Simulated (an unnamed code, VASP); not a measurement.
**I in two plane-wave programs**

Aim: how closely do two programs agree when they are given the same cell, functional and k mesh? The structure shown comes from an earlier run, which isn't shown and may have moved the atoms alone.

Main program and level: unnamed code; plane waves, with VASP 6.6.1 beside it; PBEsol.

## (1) Set-up

It takes space group Cmce (No. 64, orthorhombic). The conventional cell has a = 7.498 Å, b = 4.391 Å, c = 9.650 Å, α = 90.00°, β = 90.00°, γ = 90.00°. I has 1 I at 2.81 Å nearest.

## (2) the unnamed code: elastic constants, PBEsol

The unnamed code runs on its default PAW (the set named soft_2) files.

Elastic constants are differences of stresses under small strains, so they test the stress and the mesh.

input.yaml

```yaml
crystal:
  lattice:
    - [3.7492217538, -2.1956907491, 0.0]
    - [3.7492217538, 2.1956907491, 0.0]
    - [0.0, 0.0, 9.6499787531]
  atoms:
    - { symbol: I, position: [0.8284698726, 0.1715301274, 0.8772232596] }
    - { symbol: I, position: [0.3284698726, 0.6715301274, 0.6227767404] }
    - { symbol: I, position: [0.1715301274, 0.8284698726, 0.1227767404] }
    - { symbol: I, position: [0.6715301274, 0.3284698726, 0.3772232596] }
kpoints:
  mp_grid: { grid: [6, 6, 4] }
hamiltonian:
  xc: pbesol
scf:
  occupations: { method: gaussian, width: 0.02 }
output:
  forces: true
  stress: true
  eigenvalues: true
elastic:
  mode: relaxed_ion
  stencil: two_point
```

Started as:

```console
$ dft run input.yaml --threads 4 --pin off --max-ram 8192MiB --backend cpu --events-out ev --progress --plain --runs-dir out
```

Numbers of over 12 decimals in the logs are rounded to 6 here.

The log of the run:

```text
Engine: dft, x86_64-unknown-linux-gnu
Pseudopotentials: kind: paw
Pseudopotential: I, paw, valence charge 17, recommended cutoff 420 eV (normal), I.paw
Functional definition: PBEsol
  exchange = pbesol_x
  correlation = pbesol_c
Crystal: 4 atoms, lattice volume = 158.880 Å³
Basis set: ecut = 420 eV, 3135 PW (Γ), exchange–correlation on 60×60×144 points (8 copies of the dense FFT grid, shifted against one another)
Bands: 41, of which v1, the nominal top of the filled ones, is band 34 counted from 1 (33 counted from 0)
Symmetry: 8 space group operations
Space group: Cmce (ITA 64), of the structure as read, at distance tolerance 5.4e-5 Å
k-points: 39 of 144
Non-local potential: I, projectors of the file, l = 0: 2, l = 1: 2, l = 2: 2, l = 3: 2
PAW form: soft (Blöchl's): semilocal exchange-correlation on the pseudo side does not see the compensation charge
PAW frozen core: I, regenerated for the run's functional, and the local potential with it (the file was generated under x = pbe(κ = 0.804, μ = 0.219515), c = pbe(β = 0.066725))
PAW one-centre angular grid: I, 590 points (default); XC on 64 Gauss nodes
Initial density: superposition of atomic densities (neutral atoms: chi_scale 0, normalization atom), corrected by the library's trained network
Initial wavefunctions: pseudopotential atomic-orbital guess
Functional: x = pbesol(κ = 0.804, μ = 0.123457), c = pbesol(β = 0.046)
SCF iter   1: F=—  HF=-29729.150757 eV  |F-HF|=—  |Δ(HF+E_count)|=         —  Δρ=1.94e-3  dr2=3.86e-3  ethr=1.77e-3  ⟨swp⟩=9.8  Hψ=7781  notcnv=0  defer=1
preconditioner: auto → Resta (q_TF=auto, 2.368 Å⁻¹)  ε∞=3.4  [insulator: Δε(μ)=0.829 eV  Ē_g=10.168 eV  σ=0.020 eV  W_gap=1.00  n_scr=36 (ndim 8)  ℏωp=15.6 eV  f_vac=0.045  D(μ)=0.00/eV (n_scr^D=0)  ε∞_Penn≈3.4]
SCF iter   2: F=—  HF=-29729.150093 eV  |F-HF|=—  |Δ(HF+E_count)|=   6.63e-4  Δρ=1.24e-3  dr2=1.78e-3  ethr=5.68e-6  ⟨swp⟩=2.7  Hψ=3041  notcnv=0  defer=69
SCF iter   3: F=—  HF=-29729.150424 eV  |F-HF|=—  |Δ(HF+E_count)|=   3.30e-4  Δρ=5.60e-4  dr2=4.85e-4  ethr=2.62e-6  ⟨swp⟩=2.0  Hψ=3052  notcnv=0  defer=69
SCF iter   4: F=—  HF=-29729.150121 eV  |F-HF|=—  |Δ(HF+E_count)|=   3.03e-4  Δρ=1.89e-4  dr2=5.71e-5  ethr=7.13e-7  ⟨swp⟩=2.0  Hψ=2852  notcnv=0  defer=69
SCF iter   5: F=—  HF=-29729.150110 eV  |F-HF|=—  |Δ(HF+E_count)|=   1.07e-5  Δρ=2.96e-5  dr2=2.00e-6  ethr=8.40e-8  ⟨swp⟩=2.0  Hψ=2852  notcnv=0  defer=69
SCF iter   6: F=—  HF=-29729.150109 eV  |F-HF|=—  |Δ(HF+E_count)|=   6.90e-7  Δρ=9.61e-6  dr2=2.16e-7  ethr=2.94e-9  ⟨swp⟩=3.0  Hψ=3216  notcnv=0  defer=69
SCF iter   7: F=—  HF=-29729.150109 eV  |F-HF|=—  |Δ(HF+E_count)|=   8.92e-8  Δρ=4.91e-6  dr2=3.34e-8  ethr=3.17e-10  ⟨swp⟩=2.0  Hψ=2852  notcnv=0  defer=69
SCF iter   8: F=—  HF=-29729.150109 eV  |F-HF|=—  |Δ(HF+E_count)|=   1.66e-8  Δρ=4.11e-7  dr2=3.46e-10  ethr=4.91e-11  ⟨swp⟩=2.0  Hψ=2852  notcnv=0  defer=69
SCF iter   9: F=—  HF=-29729.150109 eV  |F-HF|=—  |Δ(HF+E_count)|=  1.96e-10  Δρ=1.31e-7  dr2=2.90e-11  ethr=5.08e-13 (applied; sched 1.00e-12)  ⟨swp⟩=3.1  Hψ=3204  notcnv=0  defer=73
SCF iter  10: F=—  HF=-29729.150109 eV  |F-HF|=—  |Δ(HF+E_count)|=  1.09e-11  Δρ=5.44e-8  dr2=3.64e-12  ethr=4.26e-14 (applied; sched 1.00e-12)  ⟨swp⟩=2.0  Hψ=2884  notcnv=0  defer=73
[...]
SCF 1 converged in 12 iterations: F = -29729.150109 eV  dr2 = 5.92e-15
  greatest PAW one-centre occupation: 0.999 electrons in one spin orbital (limit 2), on the I atom at site 3 (counted from 0), in its partial waves of l = 2
relax step   1: F+E_penalty+E_count = -29729.15010922 eV  Δ(F+E_penalty+E_count) = +0.000e0 eV  max|allowed force component| = 1.190e-3 eV/Å  Δτ_max = 0.0000 Å  (12 SCF iters, accepted)
Initial density: handed on by an earlier stage of this run
Initial wavefunctions: pseudopotential atomic-orbital guess (no wavefunctions were taken with the density)
[...]
SCF iter   1: F=—  HF=-29729.155427 eV  |F-HF|=—  |Δ(HF+E_count)|=         —  Δρ=3.46e-3  dr2=1.39e-2  ethr=2.19e-5  ⟨swp⟩=3.4  Hψ=10059  notcnv=0
preconditioner: auto → Resta (q_TF=auto, 2.368 Å⁻¹)  ε∞=3.3  [insulator: Δε(μ)=0.851 eV  Ē_g=10.170 eV  σ=0.020 eV  W_gap=1.00  n_scr=36 (ndim 8)  ℏωp=15.6 eV  f_vac=0.032  D(μ)=0.00/eV (n_scr^D=0)  ε∞_Penn≈3.3]
SCF iter   2: F=—  HF=-29729.150209 eV  |F-HF|=—  |Δ(HF+E_count)|=   5.22e-3  Δρ=7.73e-4  dr2=8.06e-4  ethr=2.04e-5  ⟨swp⟩=2.9  Hψ=3263  notcnv=0
[...]
SCF iter   2: F=—  HF=-29729.150099 eV  |F-HF|=—  |Δ(HF+E_count)|=   3.66e-7  Δρ=2.44e-6  dr2=7.93e-9  ethr=6.64e-11  ⟨swp⟩=2.7  Hψ=4989  notcnv=0  defer=63
SCF iter   3: F=—  HF=-29729.150099 eV  |F-HF|=—  |Δ(HF+E_count)|=   2.16e-9  Δρ=6.03e-7  dr2=5.00e-10  ethr=1.17e-11  ⟨swp⟩=2.4  Hψ=4372  notcnv=0  defer=63
SCF iter   4: F=—  HF=-29729.150099 eV  |F-HF|=—  |Δ(HF+E_count)|=  2.91e-11  Δρ=1.28e-7  dr2=2.20e-11  ethr=7.35e-13 (applied; sched 1.00e-12)  ⟨swp⟩=2.2  Hψ=3433  notcnv=0  defer=92
SCF iter   5: F=—  HF=-29729.150099 eV  |F-HF|=—  |Δ(HF+E_count)|=  3.64e-12  Δρ=3.34e-8  dr2=1.46e-12  ethr=3.24e-14 (applied; sched 1.00e-12)  ⟨swp⟩=2.1  Hψ=3980  notcnv=0  defer=113
[...]
E_kinetic    = 755.722037
  E_local      = -7899.008815  (includes V_loc(G=0)·N_el)
  E_nonlocal   = -360.539371
  E_hartree    = 4063.331461
  E_xc         = -507.921057
  E_vxc        = -512.461487  (∫ρ·V_xc dr)
  E_paw        = -18939.037872  (= ΣΔE_a)
  E_vpaw       = -1655.396423  (= ΣTr[D̂ρ^β])
  E_aug_tail   = 0.000059  (compensation charges beyond the density's cutoff)
  E_ewald      = -6843.345121
  E_core_change = 1.648568  (= ΣΔE_core)
  E_smearing   = -0.000000  (= −TS)
  E_closure    = 0.000000  (closes the sum)
  Σ components = -29729.150110   (vs F -29729.150110, Δ=0.00e0)
--- Forces (eV/Å), atoms counted from 1 ---
  atom   1  I      0.00000000     0.00000743    -0.00003059
  atom   2  I      0.00000000     0.00000743     0.00003059
  atom   3  I      0.00000000    -0.00000743     0.00003059
  atom   4  I      0.00000000    -0.00000743    -0.00003059
  max |Σ_I F_I| component: 5.20e-18 eV/Å
--- Stress (GPa, compression-positive) ---
        0.010303       0.000000       0.000000
        0.000000      -0.012004       0.000000
        0.000000       0.000000      -0.009363
  P = ⅓ Tr σ = -0.0037 GPa (-0.037 kbar)
--- Band table (eV; the first three rows and the last of 39) ---
  k-point 0: bands = [... 30 lower, 4.7093, 4.8882, 5.2222, 5.7493, 6.8183, 7.6862, 10.3540, 10.6069, ... 3 higher]
  k-point 1: bands = [... 30 lower, 4.6533, 4.9247, 5.3483, 5.6970, 6.7682, 7.4096, 10.5923, 10.7658, ... 3 higher]
  k-point 2: bands = [... 30 lower, 4.9402, 4.9402, 5.5500, 5.5500, 6.9286, 6.9286, 11.0661, 11.0661, ... 3 higher]
  k-point 38: bands = [... 30 lower, 4.4299, 4.4299, 4.6268, 4.6268, 6.7356, 6.7356, 11.2184, 11.2184, ... 3 higher]
--- Elastic constants: 6 strain directions × 2 members + reference (group order 8) ---
  dense FFT box of the reference and of every strained cell: 30×30×72
  strains applied: 11, 22, 33, 23, 13, 12; error gains: componentwise 1.00 (the most a stress slope's error grows in a printed constant), spectral 1.00 (1 for all six strains in a standard setting)
  reference relaxed by the batch: 3 steps; max|allowed force component| 1.19e-3 eV/Å at the deck's positions, 3.06e-5 at the last accepted step, 3.06e-5 by the solve of record
  largest displacement 3.2e-4 Å; the constants are those of the deck's cell at these positions:
  atoms:
    - { symbol: I, position: [0.828398, 0.171602, 0.877225] }
    - { symbol: I, position: [0.328398, 0.671602, 0.622775] }
    - { symbol: I, position: [0.171602, 0.828398, 0.122775] }
    - { symbol: I, position: [0.671602, 0.328398, 0.377225] }
  C = ∂σ_k/∂η_j (tension-positive GPa; Voigt order 11 22 33 23 13 12):
        11.078      2.527     -1.456      0.000      0.000      0.000
         2.493     28.412     28.384      0.000      0.000      0.000
        -1.492     28.381     57.770      0.000      0.000      0.000
         0.000      0.000      0.000     34.667      0.000      0.000
         0.000      0.000      0.000      0.000      2.409      0.000
         0.000      0.000      0.000      0.000      0.000      5.054
  reference stress σ⁰ (GPa):     -0.010      0.012      0.009     -0.000     -0.000     -0.000
  C* (energy form; C + prestress term) asymmetry max|C*_kj − C*_jk| = 1.576e-2 GPa — a small one proves nothing (zero by symmetry where the batch's group is 432, −43m or m−3m); a large one is finite-difference/SCF noise where every solve meets its electron count
  moduli (Voigt/Reuss/Hill, GPa): K = 17.34/8.64/12.99   G = 12.95/5.11/9.03   E = 22.00   ν = 0.218
  mechanically stable: yes (min eigenvalue of sym C = 2.41 GPa)
  the stresses are not corrected for the forces that the relaxations left standing (`elastic.f_tol`)
  strain η (Voigt 11):  stress-route row diagonal C_11 = 11.08 GPa, energy-path curvature d²(F+E_count+ΔE)/dδ²/Ω₀ = 10.99 GPa
         δ    σ_11 (GPa)             F (eV)   n_scf  n_hpsi   n_pw
    -2.000e-3      -0.0328      -29729.1500646       2   14930   3124   relax 2 steps, max|allowed force component| 1.56e-5 eV/Å
     2.000e-3       0.0115      -29729.1501052       2   15887   3148   relax 3 steps, max|allowed force component| 1.14e-5 eV/Å
  strain η (Voigt 22):  stress-route row diagonal C_22 = 28.41 GPa, energy-path curvature d²(F+E_count+ΔE)/dδ²/Ω₀ = 28.03 GPa
         δ    σ_22 (GPa)             F (eV)   n_scf  n_hpsi   n_pw
    -2.000e-3      -0.0454      -29729.1500754       2   15734   3132   relax 4 steps, max|allowed force component| 5.19e-7 eV/Å
     2.000e-3       0.0682      -29729.1500322       2   15772   3148   relax 4 steps, max|allowed force component| 7.40e-8 eV/Å
  strain η (Voigt 33):  stress-route row diagonal C_33 = 57.77 GPa, energy-path curvature d²(F+E_count+ΔE)/dδ²/Ω₀ = 57.67 GPa
         δ    σ_33 (GPa)             F (eV)   n_scf  n_hpsi   n_pw
    -2.000e-3      -0.1069      -29729.1500134       2   15660   3127   relax 4 steps, max|allowed force component| 2.24e-6 eV/Å
     2.000e-3       0.1241      -29729.1499754       2   15767   3140   relax 4 steps, max|allowed force component| 8.69e-7 eV/Å
  strain η (Voigt 23):  stress-route row diagonal C_44 = 34.67 GPa, energy-path curvature d²(F+E_count+ΔE)/dδ²/Ω₀ = 34.47 GPa
         δ    σ_23 (GPa)             F (eV)   n_scf  n_hpsi   n_pw
    -2.000e-3      -0.0693      -29729.1500423       2   18914   3132   relax 4 steps, max|allowed force component| 3.96e-5 eV/Å
     2.000e-3       0.0693      -29729.1500423       2   18917   3132   relax 4 steps, max|allowed force component| 3.96e-5 eV/Å
  strain η (Voigt 13):  stress-route row diagonal C_55 = 2.41 GPa, energy-path curvature d²(F+E_count+ΔE)/dδ²/Ω₀ = 2.34 GPa
         δ    σ_13 (GPa)             F (eV)   n_scf  n_hpsi   n_pw
    -2.000e-3      -0.0048      -29729.1501064       2   18478   3136   relax 2 steps, max|allowed force component| 1.26e-5 eV/Å
     2.000e-3       0.0048      -29729.1501064       2   18433   3136   relax 2 steps, max|allowed force component| 1.27e-5 eV/Å
  strain η (Voigt 12):  stress-route row diagonal C_66 = 5.05 GPa, energy-path curvature d²(F+E_count+ΔE)/dδ²/Ω₀ = 4.95 GPa
         δ    σ_12 (GPa)             F (eV)   n_scf  n_hpsi   n_pw
    -2.000e-3      -0.0101      -29729.1500989       2   24178   3140   relax 3 steps, max|allowed force component| 1.82e-5 eV/Å
     2.000e-3       0.0101      -29729.1500989       2   24211   3140   relax 3 steps, max|allowed force component| 1.82e-5 eV/Å
[key lines of the parts left out:]
SCF converged after 10 iterations
Free energy (F): -29729.150110 eV
Fermi energy:    6.170537 eV
```

Run time: 3 min. Hardware: 4 threads of Intel Xeon at 2.70GHz, shared host; peak memory 0.76 GiB.

Reading the cycles: dr2 is the Hartree energy of the density residual (eV), the measure of convergence; HF is the Harris–Foulkes estimate of the energy, which meets the free energy F at convergence.

[end of part 1 of 2]

[Lines on the potential files, build, host, timing and source positions are cut from VASP's logs without a mark.]

[Logs are printed without paths, hosts, clocks, repeated set-up lines and the standing remarks that a program may print on its own settings, such as how far it seeks lower states.]

[Hosts, paths, dates, database ids (printed as entryN), source tags and the programs' standing remarks are cut or masked in the printed files.]

[VASP runs that did not converge can be left out without a line of their own.]
